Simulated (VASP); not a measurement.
# Sc3TlB in VASP: notebook, part 2 of 2

VASP 6.6.1. Earlier steps stand in the parts before.

## (3) Single point, PBEsol

The input, INCAR:

```
SYSTEM = Sc3TlB
PREC = Accurate
ENCUT = 520
EDIFF = 1E-6
ISMEAR = -1
SIGMA = 0.05
LREAL = .False.
LASPH = .True.
NELM = 80
ALGO = Normal
ISIF = 2
LWAVE = .False.
LCHARG = .False.
GGA = PS
NBANDS = 32
```

The input, KPOINTS:

```
Automatic mesh
0
Gamma
  8 8 8
  0 0 0
```

The input, POSCAR:

```
Sc3TlB
1.0
    4.4748000000      0.0000000000      0.0000000000
    0.0000000000      4.4748000000      0.0000000000
    0.0000000000      0.0000000000      4.6117743087
Sc Tl B
3 1 1
Direct
    0.0000000000      0.5000000000      0.5000000000
    0.5000000000      0.0000000000      0.5000000000
    0.5000000000      0.5000000000      0.0000000000
    0.0000000000      0.0000000000      0.0000000000
    0.5000000000      0.5000000000      0.5000000000
```

Potentials or basis: VASP PAW PBE potentials, release 64 (Sc_sv, Tl_d, B).

Launch:

```sh
cat potpaw_PBE.64/Sc_sv/POTCAR potpaw_PBE.64/Tl_d/POTCAR potpaw_PBE.64/B/POTCAR > POTCAR
mpirun -np 1 vasp_std > vasp.out
```

Run time: 4.4 min. Hardware: 1 thread of Intel Xeon Platinum 8259CL at 2.50GHz (Skylake/Cascade Lake), shared host; peak memory 0.34 GiB.

The run converged. Its results:

```
Free energy            : -31.2478 eV
Pressure               : 7.1 GPa
Band gap on the k mesh : zero (an odd number of electrons rules out a gap without spin polarisation)
```

Stress tensor (GPa, compression positive):
```
8.63 0.00 0.00
0.00 8.63 0.00
0.00 0.00 3.93
```

Levels at points of the mesh, in eV from the Fermi level:
```csv
k point,band 21,band 22,band 23,band 24,band 25,band 26,band 27,band 28,band 29,band 30
"(0.00, 0.00, 0.00)",0.12,0.12,0.14,0.26,0.38,0.38,0.40,3.09,3.21,3.21
"(0.50, 0.00, 0.00)",-1.11,-0.38,-0.35,-0.17,-0.15,0.62,1.29,2.14,2.67,2.87
"(0.50, 0.50, 0.00)",-3.03,-1.09,-0.57,-0.57,-0.34,1.74,1.74,2.07,2.07,2.84
"(0.00, 0.00, 0.50)",-1.06,-0.15,-0.15,-0.07,-0.07,0.58,1.27,1.91,2.66,3.06
"(0.50, 0.00, 0.50)",-3.04,-0.83,-0.54,-0.50,-0.20,1.81,1.86,1.88,2.11,2.69
"(0.50, 0.50, 0.50)",-2.62,-2.62,-0.70,-0.70,-0.65,1.94,1.94,2.14,2.15,2.15
```

Caveat: the cell stands under pressure; the PAW data sets were made with another functional, which shifts forces and pressure a little; spin-orbit coupling is left out, which moves the levels of the heavy elements.

## (4) Single point, PBEsol

The input, INCAR:

```
SYSTEM = Sc3TlB
PREC = Accurate ; ENCUT = 520
EDIFF = 1E-7 ; ISMEAR = -1
SIGMA = 0.05 ; LREAL = .FALSE.
LASPH = .TRUE. ; NELM = 60
ALGO = Normal ; ISIF = 2
LWAVE = .FALSE. ; LCHARG = .FALSE.
GGA = PS ; NBANDS = 32
```

The input, KPOINTS:

```
regular mesh
0
G
  8 8 8
  0 0 0
```

POSCAR, as its differences from that of step 3:

```diff
@@ -2,5 +2,5 @@
 1.0
-    4.4748000000      0.0000000000      0.0000000000
-    0.0000000000      4.4748000000      0.0000000000
-    0.0000000000      0.0000000000      4.6117743087
+    4.4898666667      0.0000000000      0.0000000000
+    0.0000000000      4.4898666667      0.0000000000
+    0.0000000000      0.0000000000      4.5808747354
 Sc Tl B
```

Launch:

```sh
cat potpaw_PBE.64/Sc_sv/POTCAR potpaw_PBE.64/Tl_d/POTCAR potpaw_PBE.64/B/POTCAR > POTCAR
mpirun -np 1 vasp_std > vasp.out
```

Wall time 4.7 min (1 thread of Intel Xeon Platinum 8259CL at 2.50GHz (Skylake/Cascade Lake), shared host); peak memory 0.35 GiB.

It converged, with:

- Free energy: -31.2628 eV
- Pressure: 7.1 GPa
- Band gap on the k mesh: zero (an odd number of electrons rules out a gap without spin polarisation)

Stress tensor (GPa, compression positive):
```
8.10 0.00 0.00
0.00 8.10 0.00
0.00 0.00 5.05
```

Levels at points of the mesh, in eV from the Fermi level:
```csv
k point,band 22,band 23,band 24,band 25,band 26,band 27,band 28,band 29
"(0.00, 0.00, 0.00)",0.09,0.17,0.25,0.39,0.39,0.40,3.12,3.20
"(0.50, 0.00, 0.00)",-0.31,-0.30,-0.17,-0.17,0.62,1.30,2.12,2.68
"(0.50, 0.50, 0.00)",-1.02,-0.55,-0.55,-0.30,1.76,1.76,2.06,2.06
"(0.00, 0.00, 0.50)",-0.16,-0.16,-0.11,-0.11,0.60,1.28,1.97,2.67
"(0.50, 0.00, 0.50)",-0.85,-0.53,-0.50,-0.21,1.82,1.85,1.94,2.09
"(0.50, 0.50, 0.50)",-2.62,-0.69,-0.69,-0.65,1.99,1.99,2.11,2.16
```

Caveat: the cell stands under pressure; the PAW data sets were made with another functional, which shifts forces and pressure a little; spin-orbit coupling is left out, which moves the levels of the heavy elements.

## (5) Single point, PBEsol

The input, INCAR:

```
ALGO     = Normal         # electronic algorithm
EDIFF    = 1E-7           # SCF threshold, eV
ENCUT    = 520            # plane-wave cutoff, eV
GGA      = PS             # functional
ISIF     = 2              # what is computed and relaxed
ISMEAR   = -1             # smearing method
LASPH    = T              # aspherical terms in the spheres
LCHARG   = F              # write CHGCAR
LREAL    = F              # projectors in reciprocal space
LWAVE    = F              # write WAVECAR
NBANDS   = 32             # bands
NELM     = 100            # most SCF steps
PREC     = Accurate       # precision mode
SIGMA    = 0.05           # smearing width, eV
```

The input, KPOINTS:

```
k-points
0
Gamma
  8 8 8
```

POSCAR, as its differences from that of step 4:

```diff
@@ -2,5 +2,5 @@
 1.0
-    4.4898666667      0.0000000000      0.0000000000
-    0.0000000000      4.4898666667      0.0000000000
-    0.0000000000      0.0000000000      4.5808747354
+    4.5049333333      0.0000000000      0.0000000000
+    0.0000000000      4.5049333333      0.0000000000
+    0.0000000000      0.0000000000      4.5502846724
 Sc Tl B
```

Launch:

```sh
cat potpaw_PBE.64/Sc_sv/POTCAR potpaw_PBE.64/Tl_d/POTCAR potpaw_PBE.64/B/POTCAR > POTCAR
mpirun -np 1 vasp_std > vasp.out
```

It took 5.4 min on 1 thread of Intel Xeon Platinum 8259CL at 2.50GHz (Skylake/Cascade Lake), shared host; peak memory 0.34 GiB.

It converged, with:

* Free energy: -31.2714 eV
* Pressure: 7.1 GPa
* Band gap on the k mesh: zero (an odd number of electrons rules out a gap without spin polarisation)

Stress tensor (GPa, compression positive):
```
7.59 0.00 0.00
0.00 7.59 0.00
0.00 0.00 6.14
```

Levels at points of the mesh, in eV from the Fermi level:
| k point | band 21 | band 22 | band 23 | band 24 | band 25 | band 26 | band 27 | band 28 | band 29 | band 30 |
| --- | --- | --- | --- | --- | --- | --- | --- | --- | --- | --- |
| (0.00, 0.00, 0.00) | 0.05 | 0.05 | 0.20 | 0.24 | 0.40 | 0.40 | 0.40 | 3.15 | 3.19 | 3.19 |
| (0.50, 0.00, 0.00) | -1.08 | -0.25 | -0.25 | -0.18 | -0.18 | 0.62 | 1.31 | 2.10 | 2.68 | 2.94 |
| (0.50, 0.50, 0.00) | -3.03 | -0.96 | -0.53 | -0.53 | -0.27 | 1.79 | 1.79 | 2.05 | 2.05 | 2.81 |
| (0.00, 0.00, 0.50) | -1.07 | -0.18 | -0.18 | -0.15 | -0.15 | 0.61 | 1.30 | 2.02 | 2.67 | 3.01 |
| (0.50, 0.00, 0.50) | -3.03 | -0.87 | -0.52 | -0.51 | -0.22 | 1.82 | 1.83 | 1.99 | 2.07 | 2.76 |
| (0.50, 0.50, 0.50) | -2.62 | -2.62 | -0.68 | -0.68 | -0.66 | 2.02 | 2.02 | 2.08 | 2.17 | 2.17 |

Caveat: the cell stands under pressure; the PAW data sets were made with another functional, which shifts forces and pressure a little; spin-orbit coupling is left out, which moves the levels of the heavy elements.

## (6) Single point, PBEsol

The input, INCAR:

```
SYSTEM = Sc3TlB
PREC = Accurate
ENCUT = 520
EDIFF = 1E-6
ISMEAR = -1
SIGMA = 0.05
LREAL = .False.
LASPH = .True.
NELM = 100
ALGO = Normal
ISIF = 2
LWAVE = .False.
LCHARG = .True.
GGA = PS
LELF = .True.
LVHAR = .True.
NBANDS = 32
```

The input, KPOINTS:

```
Automatic mesh
0
Gamma
  8 8 8
  0 0 0
```

POSCAR, as its differences from that of step 5:

```diff
@@ -2,5 +2,5 @@
 1.0
-    4.5049333333      0.0000000000      0.0000000000
-    0.0000000000      4.5049333333      0.0000000000
-    0.0000000000      0.0000000000      4.5502846724
+    4.5350666667      0.0000000000      0.0000000000
+    0.0000000000      4.5350666667      0.0000000000
+    0.0000000000      0.0000000000      4.4900166665
 Sc Tl B
```

Potentials or basis: VASP PAW PBE potentials, release 64 (Sc_sv, Tl_d, B).

Launch:

```sh
cat potpaw_PBE.64/Sc_sv/POTCAR potpaw_PBE.64/Tl_d/POTCAR potpaw_PBE.64/B/POTCAR > POTCAR
mpirun -np 1 vasp_std > vasp.out
```

Wall time 4.9 min (1 thread of Intel Xeon Platinum 8259CL at 2.50GHz (Skylake/Cascade Lake), shared host); peak memory 0.34 GiB.

The run converged. Its results:

- Free energy: -31.2716 eV
- Pressure: 7.1 GPa
- Band gap on the k mesh: zero (an odd number of electrons rules out a gap without spin polarisation)

Stress tensor (GPa, compression positive):
```
6.67 0.00 0.00
0.00 6.67 0.00
0.00 0.00 7.96
```

Levels at points of the mesh, in eV from the Fermi level:
| k point | band 21 | band 22 | band 23 | band 24 | band 25 | band 26 | band 27 | band 28 | band 29 | band 30 |
| --- | --- | --- | --- | --- | --- | --- | --- | --- | --- | --- |
| (0.00, 0.00, 0.00) | -0.03 | 0.10 | 0.20 | 0.24 | 0.39 | 0.40 | 0.40 | 3.17 | 3.17 | 3.21 |
| (0.50, 0.00, 0.00) | -1.07 | -0.22 | -0.21 | -0.16 | -0.13 | 0.62 | 1.30 | 2.05 | 2.68 | 2.97 |
| (0.50, 0.50, 0.00) | -3.05 | -0.85 | -0.51 | -0.51 | -0.20 | 1.84 | 1.84 | 2.02 | 2.02 | 2.75 |
| (0.00, 0.00, 0.50) | -1.09 | -0.24 | -0.24 | -0.23 | -0.23 | 0.63 | 1.31 | 2.12 | 2.68 | 2.94 |
| (0.50, 0.00, 0.50) | -3.02 | -0.93 | -0.53 | -0.52 | -0.25 | 1.80 | 1.81 | 2.01 | 2.08 | 2.79 |
| (0.50, 0.50, 0.50) | -2.63 | -2.61 | -0.69 | -0.66 | -0.66 | 2.01 | 2.06 | 2.06 | 2.14 | 2.22 |

Caveat: the cell stands under pressure; the PAW data sets were made with another functional, which shifts forces and pressure a little; spin-orbit coupling is left out, which moves the levels of the heavy elements.

## (7) Summary

```tsv
cell	gap on the mesh (eV)	pressure (GPa)
a = 4.520 Å, 5 atoms	none	7.1
a = 4.475, b = 4.475, c = 4.612 Å, 5 atoms	none	7.1
a = 4.490, b = 4.490, c = 4.581 Å, 5 atoms	none	7.1
a = 4.505, b = 4.505, c = 4.550 Å, 5 atoms	none	7.1
a = 4.535, b = 4.535, c = 4.490 Å, 5 atoms	none	7.1
```

Alike in all rows: task single point; level PBEsol; potentials or basis VASP PAW PBE potentials, release 64 (Sc_sv, Tl_d, B); no spin polarisation; k mesh 8 × 8 × 8; cutoff (eV) 520; smearing fermi-dirac 0.05 eV.

Caveats: the cell stands under pressure; the PAW data sets were made with another functional, which shifts forces and pressure a little; spin-orbit coupling is left out, which moves the levels of the heavy elements.

Total energies depend on the potentials used, so only differences within one code and one set of settings carry meaning.
